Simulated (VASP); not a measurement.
# TlSbS2 (P4/mmm) in VASP: single point with PBEsol

Aim: the single point of TlSbS2 with PBEsol.

Program: VASP 6.6.1. These are calculated values, not measurements. Logs are shortened: lines on timing, memory, paths and dates and some standing lists are left out, and cuts for length are marked.

### 1 The cell of the first run

The structure is tetragonal, space group P4/mmm (No. 123). Conventional cell: a = 4.123 Å, b = 4.123 Å, c = 5.827 Å, α = 90.00°, β = 90.00°, γ = 90.00°. Within 3.8 Å of Tl (site symmetry 4/mmm) lie 6 S at 2.91 to 2.92 Å. Within 3.8 Å of Sb (site symmetry 4/mmm) lie 6 S at 2.91 to 2.92 Å. S (site symmetry 4/mmm) has 2 Tl at 2.91 Å and 4 Sb at 2.92 Å within 3.8 Å. S (site symmetry 4/mmm) has 2 Sb at 2.91 Å and 4 Tl at 2.92 Å within 3.8 Å.

### 2 Single point, PBEsol

Contents of POSCAR:

```
TlSbS2
1.0
    4.1227010000      0.0000000000      0.0000000000
    0.0000000000      4.1227010000      0.0000000000
    0.0000000000      0.0000000000      5.8267790000
Tl Sb S
1 1 2
Direct
    0.0000000000      0.0000000000      0.0000000000
    0.5000000000      0.5000000000      0.5000000000
    0.0000000000      0.0000000000      0.5000000000
    0.5000000000      0.5000000000      0.0000000000
```

Contents of INCAR.step1:

```
PREC = Accurate
ENCUT = 400
EDIFF = 1E-6
ISMEAR = -1
SIGMA = 0.05
LREAL = False
LASPH = True
NELM = 120
ALGO = Normal
ISIF = 2
LWAVE = False
LCHARG = True
GGA = PS
NBANDS = 23
GGA_COMPAT = False
NEDOS = 2001
LORBIT = 11
```

Contents of KPOINTS.step1:

```
regular mesh
0
Gamma
  4 4 3
```

Contents of INCAR.step2:

```
PREC = Accurate
ENCUT = 400
EDIFF = 1E-6
ISMEAR = -5
SIGMA = 0.05
LREAL = False
LASPH = True
NELM = 120
ALGO = Normal
ISIF = 2
LWAVE = False
LCHARG = False
GGA = PS
LORBIT = 10
NBANDS = 23
NEDOS = 2001
ICHARG = 11
GGA_COMPAT = False
```

Contents of KPOINTS.step2:

```
regular mesh
0
Gamma
  6 6 5
```

Potentials or basis: VASP PAW PBE potentials, release 64 (Tl_d, Sb, S).

Command:

```sh
> cat potpaw_PBE.64/Tl_d/POTCAR potpaw_PBE.64/Sb/POTCAR potpaw_PBE.64/S/POTCAR > POTCAR
> cp INCAR.step1 INCAR
> cp KPOINTS.step1 KPOINTS
> mpirun -np 1 vasp_std > vasp.out
> cp INCAR.step2 INCAR
> cp KPOINTS.step2 KPOINTS
> mpirun -np 1 vasp_std > vasp.out
```

OUTCAR:

```text
PREC = Accurate
   ENCUT = 400
   EDIFF = 1E-6
   ISMEAR = -5
   LREAL = False
   LASPH = True
   NELM = 120
   ISIF = 2
   GGA = PS
   LORBIT = 10
   ICHARG = 11

 ion  position               nearest neighbor table
   1  0.000  0.000  0.000-   3 2.91   3 2.91   4 2.92   4 2.92   4 2.92   4 2.92
   2  0.500  0.500  0.500-   4 2.91   4 2.91   3 2.92   3 2.92   3 2.92   3 2.92
   3  0.000  0.000  0.500-   1 2.91   1 2.91   2 2.92   2 2.92   2 2.92   2 2.92
   4  0.500  0.500  0.000-   2 2.91   2 2.91   1 2.92   1 2.92   1 2.92   1 2.92

  LATTYP: Found a simple tetragonal cell.
 ALAT       =     4.1227010000
 C/A-ratio  =     1.4133401864

  Lattice vectors:

 A1 = (   4.1227010000,   0.0000000000,   0.0000000000)
 A2 = (   0.0000000000,   4.1227010000,   0.0000000000)
 A3 = (   0.0000000000,   0.0000000000,   5.8267790000)

Analysis of symmetry for initial positions (statically):
=====================================================================
 Subroutine PRICEL returns:
 Original cell was already a primitive cell.

 Routine SETGRP: Setting up the symmetry group for a
 simple tetragonal supercell.

 Subroutine GETGRP returns: Found 16 space group operations
 (whereof 16 operations were pure point group operations)
 out of a pool of 16 trial point group operations.

The static configuration has the point symmetry D_4h.

Analysis of symmetry for dynamics (positions and initial velocities):
=====================================================================
 Subroutine PRICEL returns:
 Original cell was already a primitive cell.

 Routine SETGRP: Setting up the symmetry group for a
 simple tetragonal supercell.

 Subroutine GETGRP returns: Found 16 space group operations
 (whereof 16 operations were pure point group operations)
 out of a pool of 16 trial point group operations.

The dynamic configuration has the point symmetry D_4h.

 Subroutine INISYM returns: Found 16 space group operations
 (whereof 16 operations are pure point group operations),
 and found     1 'primitive' translations

----------------------------------------------------------------------------------------

                                     Primitive cell

  volume of cell :      99.0358

  direct lattice vectors                    reciprocal lattice vectors
     4.122701000  0.000000000  0.000000000     0.242559429  0.000000000  0.000000000
     0.000000000  4.122701000  0.000000000     0.000000000  0.242559429  0.000000000
     0.000000000  0.000000000  5.826779000     0.000000000  0.000000000  0.171621405

  length of vectors
     4.122701000  4.122701000  5.826779000     0.242559429  0.242559429  0.171621405

  position of ions in fractional coordinates (direct lattice)
     0.000000000  0.000000000  0.000000000
     0.500000000  0.500000000  0.500000000
     0.000000000  0.000000000  0.500000000
     0.500000000  0.500000000  0.000000000

  ion indices of the primitive-cell ions
   primitive index   ion index
                 1           1
                 2           2
                 3           3
                 4           4

----------------------------------------------------------------------------------------

 KPOINTS: regular mesh

Automatic generation of k-mesh.
 Grid dimensions read from file:
 generate k-points for:    6    6    5

 Generating k-lattice:

  Cartesian coordinates                     Fractional coordinates (reciprocal lattice)
     0.040426571  0.000000000  0.000000000     0.166666667  0.000000000  0.000000000
     0.000000000  0.040426571  0.000000000     0.000000000  0.166666667  0.000000000
     0.000000000  0.000000000  0.034324281     0.000000000  0.000000000  0.200000000

  Length of vectors
     0.040426571  0.040426571  0.034324281

  Shift w.r.t. Gamma in fractional coordinates (k-lattice)
     0.000000000  0.000000000  0.000000000

 TETIRR: Found    273 inequivalent tetrahedra from     1080

 Subroutine IBZKPT returns following result:
 ===========================================

 Found     30 irreducible k-points:

 Following reciprocal coordinates:
            Coordinates               Weight
  0.000000  0.000000  0.000000      1.000000
  0.166667  0.000000  0.000000      4.000000
  0.333333  0.000000  0.000000      4.000000
  0.500000  0.000000  0.000000      2.000000
  0.166667  0.166667  0.000000      4.000000
  0.333333  0.166667  0.000000      8.000000
[... 16 lines left out ...]
  0.333333  0.000000  0.400000      8.000000
  0.500000  0.000000  0.400000      4.000000
 [... further k-points ...]
   k-points           NKPTS =     30   k-points in BZ     NKDIM =     30   number of bands    NBANDS=     23
   number of dos      NEDOS =   2001   number of ions     NIONS =      4
   total plane-waves  NPLWV =  31360
   dimension x,y,z NGX =    28 NGY =   28 NGZ =   40
   dimension x,y,z NGXF=    56 NGYF=   56 NGZF=   80
   ions per type =               1   1   2
   NGX,Y,Z   is equivalent  to a cutoff of  11.29, 11.29, 11.41 a.u.
   NGXF,Y,Z  is equivalent  to a cutoff of  22.58, 22.58, 22.83 a.u.
 SYSTEM =  unknown system
   PREC   = accura    normal or accurate (medium, high low for compatibility)
   ISTART =      0    job   : 0-new  1-cont  2-samecut
   ICHARG =     11    charge: 1-file 2-atom 10-const
   ISPIN  =      1    spin polarized calculation?
   LNONCOLLINEAR =      F non collinear calculations
   LSORBIT =      F    spin-orbit coupling
   LASPH  =      T    aspherical Exc in radial PAW
   ENCUT  =  400.0 eV  29.40 Ry    5.42 a.u.   6.72  6.72  9.50*2*pi/ulx,y,z
   NELM   =    120;   NELMIN=  2; NELMDL=  0     # of ELM steps
   EDIFF  = 0.1E-05   stopping-criterion for ELM
   LREAL  =      F    real-space projection
   EDIFFG = 0.1E-04   stopping-criterion for IOM
   NSW    =      0    number of steps for IOM
   IBRION =     -1    ionic relax: 0-MD 1-quasi-New 2-CG
   NFREE  =      0    steps in history (QN), initial steepest desc. (CG)
   ISIF   =      2    stress and relaxation
   ISYM   =      2    0-nonsym 1-usesym 2-fastsym
   POTIM  = 0.5000    time-step for ionic-motion
   TEBEG  =    0.0;   TEEND  =   0.0 temperature during run
   PSTRESS=    0.0 pullay stress
   NELECT =      30.0000    total number of electrons
   NUPDOWN=      -1.0000    fix difference up-down
   EMIN   =  10.00;   EMAX   =-10.00  energy-range for DOS
   EFERMI =   0.00;   METHOD = LEGACY
   ISMEAR =    -5;   SIGMA  =   0.05  broadening in eV -4-tet -1-fermi 0-gaus
   EFERMI_NEDOS =   21; number of points for ismear=-14 and -15
   IALGO  =     38    algorithm
   IMIX   =      4    mixing-type and parameters
     AMIX     =   0.40;   BMIX     =  1.00
     AMIX_MAG =   1.60;   BMIX_MAG =  1.00
  volume/ion in A,a.u.               =      24.76       167.08
  Fermi-wavevector in a.u.,A,eV,Ry     =   1.099473  2.077702 16.447274  1.208841
  Thomas-Fermi vector in A             =   2.235868
   LORBIT       =     10    0 simple, 1 ext, 2 COOP (PROOUT), +10 PAW based schemes
   GGA     = PS    functional components
   LHFCALC =     F    Hartree Fock is set to
   AEXX    =    0.0000 exact exchange contribution
   IVDW    =     0    specifies the selected vdW correction
   LEPSILON=     F    determine dielectric tensor
   LRPA    =     F    only Hartree local field effects (RPA)
 non-spin polarized calculation
 Fermi weights with tetrahedron method with Bloechl corrections
  energy-cutoff  :      400.00
  volume of cell :       99.04
 maximum number of plane-waves:      1868
 NGX is ok and might be reduce to    28

 number of electron      29.9999991 magnetization

 Free energy of the ion-electron system (eV)
  ---------------------------------------------------
  ext. energy  EPLUGINS =         0.00000000
  ---------------------------------------------------
  free energy    TOTEN  =       -16.51519228 eV

  energy without entropy =      -16.51519228  energy(sigma->0) =      -16.51519228

 E-fermi :   5.9229     XC(G=0):  -9.9393

 val. band max:        6.0389433010   @ k =   0.3333   0.0000   0.4000
 cond. band min:       5.9868282029   @ k =   0.5000   0.0000   0.2000
 fundamental gap:     -0.0521150980
 Fermi energy:         5.9229348799

 k-point     1 :       0.0000    0.0000    0.0000
  band No.  band energies     occupation
      1      -8.1723      2.00000
      2      -6.9642      2.00000
      3      -4.7917      2.00000
      4      -4.7177      2.00000
      5      -4.6780      2.00000
      6      -4.6780      2.00000
[... 15 lines left out ...]
     22      12.7522      0.00000
     23      12.7948      0.00000

 k-point     2 :       0.1667    0.0000    0.0000
  band No.  band energies     occupation
      1      -8.0138      2.00000
      2      -6.9023      2.00000
      3      -4.7719      2.00000
      4      -4.7531      2.00000
      5      -4.6971      2.00000
      6      -4.6763      2.00000
[... 15 lines left out ...]
     22      12.3467      0.00000
     23      12.3558      0.00000

 k-point     3 :       0.3333    0.0000    0.0000
  band No.  band energies     occupation
      1      -7.5902      2.00000
      2      -6.8344      2.00000
      3      -4.8213      2.00000
      4      -4.7537      2.00000
      5      -4.7343      2.00000
      6      -4.6729      2.00000
[... 15 lines left out ...]
     22      12.4886      0.00000
     23      12.8459      0.00000
[... 495 lines left out ...]
 k-point    23 :       0.3333    0.0000    0.4000
  band No.  band energies     occupation
      1      -7.2851      2.00000
      2      -6.8967      2.00000
      3      -4.8221      2.00000
      4      -4.8204      2.00000
      5      -4.7984      2.00000
      6      -4.6972      2.00000
[... 15 lines left out ...]
     22      12.2523      0.00000
     23      13.6144      0.00000

 k-point    24 :       0.5000    0.0000    0.4000
  band No.  band energies     occupation
      1      -6.9985      2.00000
      2      -6.7937      2.00000
      3      -4.9068      2.00000
      4      -4.8705      2.00000
      5      -4.8532      2.00000
      6      -4.6764      2.00000
[... 15 lines left out ...]
     22      13.8579      0.00000
     23      14.1499      0.00000

 [... further k-points ...]
[... 5 lines left out ...]
  --------------------------------------------------------------------------------------
  -------------------------------------------------------------------------------------
  Total       -2.0100463     -2.0100463     -2.7747323      0.0000000      0.0000000      0.0000000
  in kB      -32.5180440    -32.5180440    -44.8889508      0.0000000      0.0000000      0.0000000
  external PRESSURE =     -36.6416796 kB  Pullay stress =       0.0000000 kB

 VOLUME and BASIS-vectors are now :
 -----------------------------------------------------------------------------
  energy-cutoff  :      400.00
  volume of cell :       99.04
      direct lattice vectors                 reciprocal lattice vectors
     4.122701000  0.000000000  0.000000000     0.242559429  0.000000000  0.000000000
     0.000000000  4.122701000  0.000000000     0.000000000  0.242559429  0.000000000
     0.000000000  0.000000000  5.826779000     0.000000000  0.000000000  0.171621405

 POSITION                                       TOTAL-FORCE (eV/Angst)
 -----------------------------------------------------------------------------------
      0.00000      0.00000      0.00000         0.000000      0.000000      0.000000
      2.06135      2.06135      2.91339         0.000000      0.000000      0.000000
      0.00000      0.00000      2.91339         0.000000      0.000000      0.000000
      2.06135      2.06135      0.00000         0.000000      0.000000      0.000000
 -----------------------------------------------------------------------------------
    total drift:                               -0.000000      0.000000     -0.000000

  FREE ENERGIE OF THE ION-ELECTRON SYSTEM (eV)
  ---------------------------------------------------
  free  energy   TOTEN  =       -16.5151922792 eV

  energy  without entropy=      -16.5151922792  energy(sigma->0) =      -16.51519228

 total charge

# of ion       s       p       d       tot
------------------------------------------
    1        1.170   0.315   9.682  11.167
    2        1.294   0.902   0.040   2.237
    3        1.370   2.182   0.000   3.552
    4        1.370   2.268   0.000   3.638
--------------------------------------------------
tot          5.205   5.667   9.722  20.594
```

Run time: 39 s. Hardware: 1 thread of Intel Xeon 8481C, shared host; peak memory 0.19 GiB.

What came out:

```yaml
Valence_electrons_inside_the_program's_atomic_spheres: Tl 11.17; Sb 2.24; S 3.55, 3.64
```

Levels at points of the mesh, in eV from the Fermi level:
```
           k point  band 13  band 14  band 15  band 16  band 17  band 18
(0.00, 0.00, 0.00)    -2.46    -2.34    -2.34     3.16     3.22     3.22
(0.50, 0.00, 0.00)    -1.90    -1.49    -0.91     0.25     1.02     2.59
(0.50, 0.50, 0.00)    -3.62    -3.62    -3.32     3.45     3.45     3.75
```

Caveat: the k points lie up to 0.38 Å⁻¹ apart; the PAW data sets were made with another functional, which shifts forces and pressure a little; spin-orbit coupling is left out, which moves the levels of the heavy elements.
